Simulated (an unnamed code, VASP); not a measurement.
# TiAl6O11 (amorphous 25TiO2-75Al2O3 (mol %)): VASP beside the unnamed code

Aim: how closely do two programs agree when they are given the same cell, functional and k mesh? Of the first pair: The structure shown is the start of the unnamed-code relaxation below; VASP solves that cell, so the two are compared at the walk's first step.

Program: the unnamed code. Level of theory: plane waves, with VASP 6.6.1 beside it; PBE. Results are calculated unless marked as measured.

## 1. The starting structure

The cell holds 108 atoms: 6 Ti, 36 Al and 66 O. Cell: a = 10.695 Å, b = 10.695 Å, c = 10.695 Å, α = 90.0°, β = 90.0°, γ = 90.0°. As first built, before any earlier steps moved the atoms or strained the cell (in the runner's words): 108 atoms (6 Ti, 36 Al, 66 O) placed at random at 3.14 g/cm^3, melted at 5000 K for 10 ps at fixed volume with the Morse and Coulomb pair potential with partial charges (Pedone, Malavasi, Menziani, Cormack and Segre, J. Phys. Chem. B 110, 11780 (2006)). Quenched from 5000 K to 300 K at 50 K/ps and fixed volume, held 5 ps, then minimised at fixed cell.

## 2. The unnamed code: relaxation, PBE

The unnamed code runs on its default PAW (the set named soft_2) files.

The two programs are compared at the cell with which this relaxation starts, whose forces are those of its first step.

input.yaml reads:

```yaml
crystal:
  lattice:
    - [10.6951, 0.0, 0.0]
    - [0.0, 10.6951, 0.0]
    - [0.0, 0.0, 10.6951]
  atoms:
    - { symbol: Ti, position: [0.50789, 0.92826, 0.68879] }
    - { symbol: Ti, position: [0.21588, 0.99378, 0.39781] }
    - { symbol: Ti, position: [0.86058, 0.38137, 0.20665] }
    - { symbol: Ti, position: [0.1463, 0.57956, 0.18008] }
    - { symbol: Ti, position: [0.23757, 0.65537, 0.4944] }
    - { symbol: Ti, position: [0.09305, 0.14976, 0.10358] }
    - { symbol: Al, position: [0.09652, 0.81162, 0.72962] }
    - { symbol: Al, position: [0.40069, 0.81503, 0.14293] }
    - { symbol: Al, position: [0.67956, 0.40479, 0.45908] }
    - { symbol: Al, position: [0.9359, 0.35563, 0.60067] }
    - { symbol: Al, position: [0.61818, 0.11298, 0.23111] }
    - { symbol: Al, position: [0.52117, 0.38258, 0.86676] }
    - { symbol: Al, position: [0.28723, 0.01942, 0.89746] }
    - { symbol: Al, position: [0.2239, 0.35475, 0.51803] }
    - { symbol: Al, position: [0.11771, 0.84236, 0.0276] }
    - { symbol: Al, position: [0.11896, 0.11256, 0.68074] }
    - { symbol: Al, position: [0.9225, 0.5582, 0.39176] }
    - { symbol: Al, position: [0.51981, 0.62352, 0.35678] }
    - { symbol: Al, position: [0.53806, 0.91468, 0.38615] }
    - { symbol: Al, position: [0.56994, 0.6164, 0.6527] }
    - { symbol: Al, position: [0.76234, 0.13077, 0.49021] }
    - { symbol: Al, position: [0.0382, 0.19874, 0.3719] }
    - { symbol: Al, position: [0.56841, 0.9499, 0.99692] }
    - { symbol: Al, position: [0.71595, 0.23393, 0.03613] }
    - { symbol: Al, position: [0.31763, 0.46131, 0.73848] }
    - { symbol: Al, position: [0.87374, 0.95761, 0.67463] }
    - { symbol: Al, position: [0.83074, 0.9569, 0.09617] }
    - { symbol: Al, position: [0.47953, 0.24128, 0.61557] }
    - { symbol: Al, position: [0.20458, 0.29326, 0.90045] }
    - { symbol: Al, position: [0.92717, 0.28686, 0.84574] }
[... 72 atom lines left out ...]
    - { symbol: O, position: [0.47673, 0.20257, 0.2207] }
    - { symbol: O, position: [0.73765, 0.62874, 0.15035] }
    - { symbol: O, position: [0.55458, 0.51408, 0.99504] }
    - { symbol: O, position: [0.7384, 0.65998, 0.64704] }
    - { symbol: O, position: [0.58204, 0.26382, 0.74853] }
    - { symbol: O, position: [0.16722, 0.00514, 0.01904] }
kpoints:
  mp_grid: { grid: [1, 1, 1] }
hamiltonian:
  xc: pbe
scf:
  occupations: { method: fermi_dirac, width: 0.025 }
output:
  forces: true
relax:
  f_tol: 0.04
  max_steps: 250
  cell: {}
```

Started as:

```bash
$ dft run input.yaml --threads 4 --pin off --max-ram 8192MiB --backend cpu --events-out ev --progress --plain --runs-dir out
```

Numbers of over 12 decimals in the logs are rounded to 6 here.

Log:

```text
Engine: dft, aarch64-unknown-linux-gnu
Pseudopotentials: kind: paw
Pseudopotential: Ti, paw, valence charge 12, recommended cutoff 420 eV (normal), Ti.paw
Pseudopotential: Al, paw, valence charge 3, recommended cutoff 420 eV (normal), Al.paw
Pseudopotential: O, paw, valence charge 6, recommended cutoff 420 eV (normal), O.paw
Functional definition: PBE
  parameter kappa = 0.804
  parameter beta = 0.066725
  exchange = pbe_x(kappa = kappa, mu = beta*pi^2/3)
  correlation = pbe_c(beta = beta)
Crystal: 108 atoms, lattice volume = 1223.361 Å³
Basis set: ecut = 420 eV, 23847 PW (Γ), exchange–correlation on 144×144×144 points (8 copies of the dense FFT grid, shifted against one another)
Bands: 396, of which v1, the nominal top of the filled ones, is band 288 counted from 1 (287 counted from 0)
Symmetry: 1 space group operations
Space group: P1 (ITA 1), of the structure as read, at distance tolerance 1.1e-4 Å
k-points: 1
Non-local potential: Ti, projectors of the file, l = 0: 3, l = 1: 2, l = 2: 3, l = 3: 1
Non-local potential: Al, projectors of the file, l = 0: 2, l = 1: 2, l = 2: 1
Non-local potential: O, projectors of the file, l = 0: 2, l = 1: 2, l = 2: 1
PAW form: soft (Blöchl's): semilocal exchange-correlation on the pseudo side does not see the compensation charge
PAW one-centre angular grid: Ti, 590 points (default); XC on 64 Gauss nodes
PAW one-centre angular grid: Al, 110 points (default); XC on 64 Gauss nodes
PAW one-centre angular grid: O, 110 points (default); XC on 64 Gauss nodes
Initial density: superposition of atomic densities (neutral atoms: chi_scale 0, normalization atom), corrected by the library's trained network
Initial wavefunctions: pseudopotential atomic-orbital guess
Functional: x = pbe(κ = 0.804, μ = 0.219515), c = pbe(β = 0.066725)
SCF iter   1: F=—  HF=-71940.769891 eV  |F-HF|=—  |Δ(HF+E_count)|=         —  Δρ=3.35e-3  dr2=1.66e-1  ethr=1.77e-3  ⟨swp⟩=6.0  Hψ=1725  notcnv=0  defer=27
preconditioner: auto → Resta (q_TF=auto, 2.406 Å⁻¹)  ε∞=4.1  [insulator: Δε(μ)=2.942 eV  Ē_g=13.942 eV  σ=0.025 eV  W_gap=1.00  n_scr=256 (ndim 8)  ℏωp=24.4 eV  f_vac=0.040  D(μ)=0.00/eV (n_scr^D=0)  ε∞_Penn≈4.1]
SCF iter   2: F=—  HF=-71940.754772 eV  |F-HF|=—  |Δ(HF+E_count)|=   1.51e-2  Δρ=1.82e-3  dr2=3.95e-2  ethr=2.89e-5  ⟨swp⟩=2.0  Hψ=549  notcnv=0  defer=99
SCF iter   3: F=—  HF=-71940.755818 eV  |F-HF|=—  |Δ(HF+E_count)|=   1.05e-3  Δρ=1.02e-3  dr2=1.72e-2  ethr=6.86e-6  ⟨swp⟩=2.0  Hψ=594  notcnv=0  defer=99
SCF iter   4: F=—  HF=-71940.756164 eV  |F-HF|=—  |Δ(HF+E_count)|=   3.45e-4  Δρ=5.22e-4  dr2=4.56e-3  ethr=2.98e-6  ⟨swp⟩=2.0  Hψ=594  notcnv=0  defer=99
SCF iter   5: F=—  HF=-71940.755699 eV  |F-HF|=—  |Δ(HF+E_count)|=   4.64e-4  Δρ=1.92e-4  dr2=4.78e-4  ethr=7.91e-7  ⟨swp⟩=2.0  Hψ=591  notcnv=0  defer=99
SCF iter   6: F=—  HF=-71940.755795 eV  |F-HF|=—  |Δ(HF+E_count)|=   9.52e-5  Δρ=1.16e-4  dr2=1.65e-4  ethr=8.29e-8  ⟨swp⟩=2.0  Hψ=584  notcnv=0  defer=99
SCF iter   7: F=—  HF=-71940.755806 eV  |F-HF|=—  |Δ(HF+E_count)|=   1.15e-5  Δρ=4.37e-5  dr2=2.49e-5  ethr=2.86e-8  ⟨swp⟩=2.0  Hψ=583  notcnv=0  defer=99
SCF iter   8: F=—  HF=-71940.757183 eV  |F-HF|=—  |Δ(HF+E_count)|=   1.38e-3  Δρ=1.94e-5  dr2=4.82e-6  ethr=4.32e-9  ⟨swp⟩=2.0  Hψ=682  notcnv=0  defer=99
SCF iter   9: F=—  HF=-71940.757186 eV  |F-HF|=—  |Δ(HF+E_count)|=   2.97e-6  Δρ=9.45e-6  dr2=1.15e-6  ethr=8.36e-10  ⟨swp⟩=2.0  Hψ=500  notcnv=0  defer=99
SCF iter  10: F=—  HF=-71940.757186 eV  |F-HF|=—  |Δ(HF+E_count)|=   7.44e-7  Δρ=5.86e-6  dr2=4.86e-7  ethr=1.99e-10  ⟨swp⟩=2.0  Hψ=582  notcnv=0  defer=99
SCF iter  11: F=-71940.757186 eV  HF=-71940.757186 eV  |F-HF|=8.80e-9  |Δ(HF+E_count)|=   8.57e-8  Δρ=2.38e-6  dr2=7.59e-8  ethr=1.74e-11  ⟨swp⟩=2.0  Hψ=1269  notcnv=0
SCF 1 converged in 11 iterations: F = -71940.757186 eV  dr2 = 7.59e-8
  greatest PAW one-centre occupation: 0.999 electrons in one spin orbital (limit 2), on the Ti atom at site 2 (counted from 0), in its partial waves of l = 0
relax step   1: F+E_penalty+E_count = -71940.75718644 eV  Δ(F+E_penalty+E_count) = +0.000e0 eV  max|allowed force component| = 1.838e0 eV/Å  Δτ_max = 0.0000 Å  P = +2.859 GPa  Ω = 1223.361 Å³  (11 SCF iters, dr2 threshold 1.00e-7 eV, accepted)
Crystal: 108 atoms, lattice volume = 1225.274 Å³
Basis set: ecut = 420 eV, 23939 PW (Γ), exchange–correlation on 144×144×144 points (8 copies of the dense FFT grid, shifted against one another)
Initial density: handed on by an earlier stage of this run
Initial wavefunctions: those handed on with the density
iter 1 solved again at ethr=8.42e-5 eV; its pass at ethr=3.10e-3 eV (dr2=4.85e-1 eV) is discarded
SCF iter   1: F=—  HF=-71942.625626 eV  |F-HF|=—  |Δ(HF+E_count)|=         —  Δρ=6.41e-3  dr2=4.85e-1  ethr=8.42e-5  ⟨swp⟩=4.0  Hψ=1897  notcnv=0
[...]
- { symbol: Ti, position: [0.221837, 0.998099, 0.399984] }
    - { symbol: Ti, position: [0.878343, 0.373050, 0.209649] }
    - { symbol: Ti, position: [0.148459, 0.596930, 0.173399] }
    - { symbol: Ti, position: [0.225567, 0.665179, 0.503909] }
    - { symbol: Ti, position: [0.088046, 0.149233, 0.104840] }
    - { symbol: Al, position: [0.066199, 0.811256, 0.740768] }
    - { symbol: Al, position: [0.402601, 0.803208, 0.141449] }
    - { symbol: Al, position: [0.677109, 0.407304, 0.459386] }
    - { symbol: Al, position: [0.929000, 0.355826, 0.605102] }
    - { symbol: Al, position: [0.624455, 0.119188, 0.238047] }
    - { symbol: Al, position: [0.528546, 0.382925, 0.868606] }
    - { symbol: Al, position: [0.284275, 0.027996, 0.897614] }
    - { symbol: Al, position: [0.223567, 0.376821, 0.515511] }
    - { symbol: Al, position: [0.121442, 0.845000, 0.032849] }
    - { symbol: Al, position: [0.117276, 0.123083, 0.680102] }
    - { symbol: Al, position: [0.944492, 0.555805, 0.396067] }
    - { symbol: Al, position: [0.511994, 0.618246, 0.352390] }
    - { symbol: Al, position: [0.541466, 0.910570, 0.385257] }
    - { symbol: Al, position: [0.562703, 0.617693, 0.655216] }
    - { symbol: Al, position: [0.770889, 0.133665, 0.488028] }
    - { symbol: Al, position: [0.068891, 0.198981, 0.384041] }
    - { symbol: Al, position: [0.564392, 0.947378, 0.983475] }
    - { symbol: Al, position: [0.721450, 0.230667, 0.040480] }
    - { symbol: Al, position: [0.319051, 0.466503, 0.747341] }
    - { symbol: Al, position: [0.876837, 0.957941, 0.671993] }
    - { symbol: Al, position: [0.828408, 0.950184, 0.093897] }
    - { symbol: Al, position: [0.473508, 0.248737, 0.614563] }
    - { symbol: Al, position: [0.206397, 0.298135, 0.907443] }
    - { symbol: Al, position: [0.923484, 0.290751, 0.850026] }
[...]
- { symbol: Al, position: [0.738695, 0.760478, 0.510727] }
    - { symbol: Al, position: [0.453241, 0.523863, 0.119078] }
    - { symbol: Al, position: [0.768438, 0.736735, 0.257384] }
    - { symbol: Al, position: [0.127304, 0.582123, 0.866631] }
    - { symbol: Al, position: [0.864618, 0.576180, 0.720649] }
    - { symbol: Al, position: [0.734936, 0.538085, 0.013578] }
    - { symbol: Al, position: [0.671662, 0.136949, 0.774183] }
    - { symbol: Al, position: [0.833544, 0.771868, 0.921572] }
    - { symbol: O, position: [0.793771, 0.619067, 0.883621] }
    - { symbol: O, position: [0.094185, 0.889781, 0.380090] }
    - { symbol: O, position: [0.538589, 0.303316, 0.465393] }
    - { symbol: O, position: [0.807632, 0.389261, 0.039597] }
    - { symbol: O, position: [0.673126, 0.061663, 0.084626] }
    - { symbol: O, position: [0.166086, 0.102423, 0.273323] }
    - { symbol: O, position: [0.439834, 0.819836, 0.977469] }
    - { symbol: O, position: [0.935317, 0.074646, 0.097419] }
    - { symbol: O, position: [1.009407, 0.265836, 0.238383] }
    - { symbol: O, position: [0.041040, 0.261212, 0.968393] }
    - { symbol: O, position: [0.345660, 0.929753, 0.774592] }
    - { symbol: O, position: [0.058542, 0.330388, 0.489986] }
    - { symbol: O, position: [0.113561, 0.616888, 0.376781] }
    - { symbol: O, position: [0.075003, 0.612992, 0.022693] }
    - { symbol: O, position: [0.923069, 0.096622, 0.415378] }
    - { symbol: O, position: [0.990354, 0.505386, 0.226374] }
    - { symbol: O, position: [0.798113, 0.447919, 0.347576] }
    - { symbol: O, position: [0.500026, 0.918623, 0.216258] }
    - { symbol: O, position: [0.281522, 0.506893, 0.128971] }
    - { symbol: O, position: [0.471066, 0.667264, 0.190249] }
    - { symbol: O, position: [0.950389, 0.836396, 0.032916] }
    - { symbol: O, position: [0.167996, 0.117055, 0.517921] }
    - { symbol: O, position: [0.829893, 0.890174, 0.251951] }
    - { symbol: O, position: [0.781494, 0.292460, 0.527523] }
[...]
- { symbol: O, position: [0.260221, 0.234037, 0.056261] }
    - { symbol: O, position: [0.561026, 0.271271, 0.996311] }
    - { symbol: O, position: [0.473406, 0.197224, 0.226069] }
    - { symbol: O, position: [0.758204, 0.634917, 0.138304] }
    - { symbol: O, position: [0.565842, 0.502719, 0.991985] }
    - { symbol: O, position: [0.731742, 0.665293, 0.647680] }
    - { symbol: O, position: [0.582576, 0.270474, 0.746034] }
    - { symbol: O, position: [0.169089, 0.00197199, 0.022981] }
```

Wall time 3.7 min (4 threads of Arm Neoverse V1, shared host); peak memory 1.6 GiB.

In the SCF lines HF is the Harris–Foulkes energy and dr2 the Hartree energy of the density residual, in eV; the loop may stop once dr2 is under the threshold and the program's other checks hold. Hψ counts applications of the Hamiltonian.

## 3. VASP: single point, PBE, start cell, pair 1

The same cell, functional, mesh and smearing now go to VASP, with its own data sets.

Lines of VASP's logs that name or quote its potential files are left out.

INCAR reads:

```
SYSTEM = TiAl6O11
PREC = Accurate
ENCUT = 520
EDIFF = 1E-06
NELM = 120
ISMEAR = -1
SIGMA = 0.025
LREAL = Auto
ALGO = Normal
GGA = PE
NBANDS = 368
LASPH = .TRUE.
LORBIT = 11
LWAVE = .FALSE.
LCHARG = .FALSE.
ISIF = 2
GGA_COMPAT = .FALSE.
EFERMI = MIDGAP
NCORE = 2
```

POSCAR reads:

```
TiAl6O11
1.0
   10.6951000000      0.0000000000      0.0000000000
    0.0000000000     10.6951000000      0.0000000000
    0.0000000000      0.0000000000     10.6951000000
Ti Al O
6 36 66
Direct
    0.5078867893      0.9282568653      0.6887920637
    0.2158839095      0.9937821993      0.3978083421
    0.8605810137      0.3813709082      0.2066460342
    0.1463006424      0.5795644735      0.1800824677
    0.2375667362      0.6553655412      0.4944039794
    0.0930519584      0.1497601705      0.1035801442
    0.0965208366      0.8116240147      0.7296238464
    0.4006881656      0.8150274425      0.1429346149
    0.6795635384      0.4047928491      0.4590793915
    0.9358958776      0.3556301484      0.6006675954
    0.6181802882      0.1129769708      0.2311058335
    0.5211732476      0.3825770680      0.8667614141
    0.2872343410      0.0194201083      0.8974577143
    0.2238969248      0.3547512412      0.5180316220
    0.1177081093      0.8423577152      0.0276014250
    0.1189610195      0.1125562173      0.6807416480
    0.9224972184      0.5581995493      0.3917588428
    0.5198081364      0.6235191817      0.3567802078
    0.5380594852      0.9146805546      0.3861487971
    0.5699432450      0.6164037737      0.6527007695
    0.7623397631      0.1307701658      0.4902057952
    0.0382044114      0.1987358697      0.3718992810
    0.5684098325      0.9499022917      0.9969238249
    0.7159540350      0.2339295565      0.0361286944
    0.3176314387      0.4613140597      0.7384783686
    0.8737365710      0.9576067545      0.6746266982
    0.8307355705      0.9568961487      0.0961655337
    0.4795280082      0.2412787164      0.6155716169
    0.2045796673      0.2932557900      0.9004497387
    0.9271722565      0.2868603379      0.8457424428
[... 72 atom lines left out ...]
    0.4767323354      0.2025694009      0.2206991987
    0.7376462118      0.6287365242      0.1503492253
    0.5545810698      0.5140765397      0.9950444596
    0.7384035680      0.6599844789      0.6470439734
    0.5820422436      0.2638217501      0.7485297005
    0.1672167628      0.0051425419      0.0190367551
```

KPOINTS reads:

```
Automatic mesh
0
Gamma
1 1 1
0 0 0
```

Potentials, in the order of the species: Ti_sv, Al and O (PBE family, release 64).

Started as:

```bash
$ mpirun -np 8 vasp_gam
```

Log:

```text
[banner, memory and clock lines left out]
running    8 mpi-ranks, on    1 nodes
[...]
LDA part: xc-table for (Slater+PW92), standard interpolation
 POSCAR, INCAR and KPOINTS ok, starting setup
[...]
entering main loop
       N       E                     dE             d eps       ncg     rms          rms(c)
DAV:   1     0.661683106389E+04    0.66168E+04   -0.32852E+05   736   0.163E+03
DAV:   2    -0.460342576853E+02   -0.66629E+04   -0.63332E+04   856   0.431E+02
DAV:   3    -0.913410777037E+03   -0.86738E+03   -0.85457E+03   856   0.172E+02
DAV:   4    -0.963616135953E+03   -0.50205E+02   -0.49961E+02  1024   0.417E+01
[...]
DAV:  18    -0.816583389922E+03   -0.17201E-05   -0.29182E-05   984   0.176E-02    0.833E-03
DAV:  19    -0.816583390970E+03   -0.10482E-05   -0.13168E-05   952   0.965E-03    0.751E-03
DAV:  20    -0.816583390476E+03    0.49388E-06   -0.19036E-06   544   0.408E-03
   1 F= -.81658339E+03 E0= -.81658339E+03  d E =0.000000E+00
```

OUTCAR, selected parts (step 3):

```text
  Total        1.0989306     40.4886950     25.4880464     -1.1220352     -9.7231234     -8.6312222
  in kB        1.4392170     53.0261155     33.3804803     -1.4694761    -12.7339117    -11.3039006
  external PRESSURE =      29.2819376 kB  Pullay stress =       0.0000000 kB

 POSITION                                       TOTAL-FORCE (eV/Angst)
 -----------------------------------------------------------------------------------
      5.43190      9.92780      7.36670         0.140861      1.467644      0.638440
      2.30890     10.62860      4.25460        -1.261168      0.204986      0.088946
      9.20400      4.07880      2.21010         0.305667     -0.514848      0.343083
      1.56470      6.19850      1.92600         1.813578      0.445404     -1.181109
      2.54080      7.00920      5.28770         0.550447     -0.257007     -0.435973
      0.99520      1.60170      1.10780        -1.049641     -0.802873     -0.152770
      1.03230      8.68040      7.80340        -0.631833     -0.244674      0.119889
      4.28540      8.71680      1.52870        -1.093732      0.374106     -0.012815
[...]
0.69300      3.36810      5.19250        -0.176907      0.222420      0.545407
      1.72730      6.61750      3.74190        -1.054504      0.348310     -0.014108
      1.04890      6.48020      0.18990        -0.773369      0.510140      0.663665
      9.76260      1.03690      4.47030        -0.506831     -0.587475      0.032997
     10.51310      5.55350      2.48840        -0.397135     -0.095957      0.594764
[...]
-----------------------------------------------------------------------------------
    total drift:                                0.046499      0.032714     -0.061022

  FREE ENERGIE OF THE ION-ELECTRON SYSTEM (eV)
  ---------------------------------------------------
  free  energy   TOTEN  =      -816.5833904765 eV

  energy  without entropy=     -816.5833904765  energy(sigma->0) =     -816.58339048

[... 3 further parts left out ...]
[key lines of the parts left out:]
E-fermi :   5.1054
```

The run ends at a pressure of 2.93 GPa, with forces up to 2.2 eV/Å.

## 4. Comparison

Known differences besides the potentials themselves: the cutoff is 420 eV in the unnamed code and 520 eV in VASP (PREC = Accurate, projectors in real space). Total energies have different zeros and are not compared.

Forces on 9 of the 108 atoms, those with the largest forces and the largest differences (eV/Å; atoms numbered as in POSCAR):

```csv
atom,"unnamed code x, y, z","VASP x, y, z"
Ti1,"0.142, 1.503, 0.637","0.141, 1.468, 0.638"
Ti4,"1.838, 0.418, -1.201","1.814, 0.445, -1.181"
Al17,"0.839, -1.103, -0.865","0.857, -1.099, -0.891"
O46,"-0.209, -0.110, -1.719","-0.250, -0.106, -1.796"
O50,"1.321, 1.409, -0.034","1.288, 1.401, -0.035"
O64,"0.229, 0.359, 0.019","0.207, 0.408, 0.074"
O67,"-0.754, 1.514, 0.210","-0.770, 1.536, 0.209"
O98,"0.481, -0.544, -1.614","0.517, -0.569, -1.670"
O99,"1.183, -0.531, 0.122","1.278, -0.561, 0.117"
```

The forces differ by 19 meV/Å r.m.s., which is 3.6 % of the r.m.s. force of 0.528 eV/Å (both taken over all components).

## 5. The unnamed code: relaxation, PBE

This run makes the geometry at which the two programs are then compared. The cell compared in this pair holds 1221.17 Å³, against 1223.36 Å³ for the pair before.

The structure compared here is the end of the unnamed-code relaxation.

This is the run of step 2 again, met here at its other cell.

[end of part 1 of 2]

[Lines on the potential files, build, host, timing and source positions are cut from VASP's logs without a mark.]

[Logs are printed without paths, hosts, clocks, repeated set-up lines and the standing remarks that a program may print on its own settings, such as how far it seeks lower states.]

[Hosts, paths, dates, database ids (printed as entryN), source tags and the programs' standing remarks are cut or masked in the printed files.]

[VASP runs that did not converge can be left out without a line of their own.]
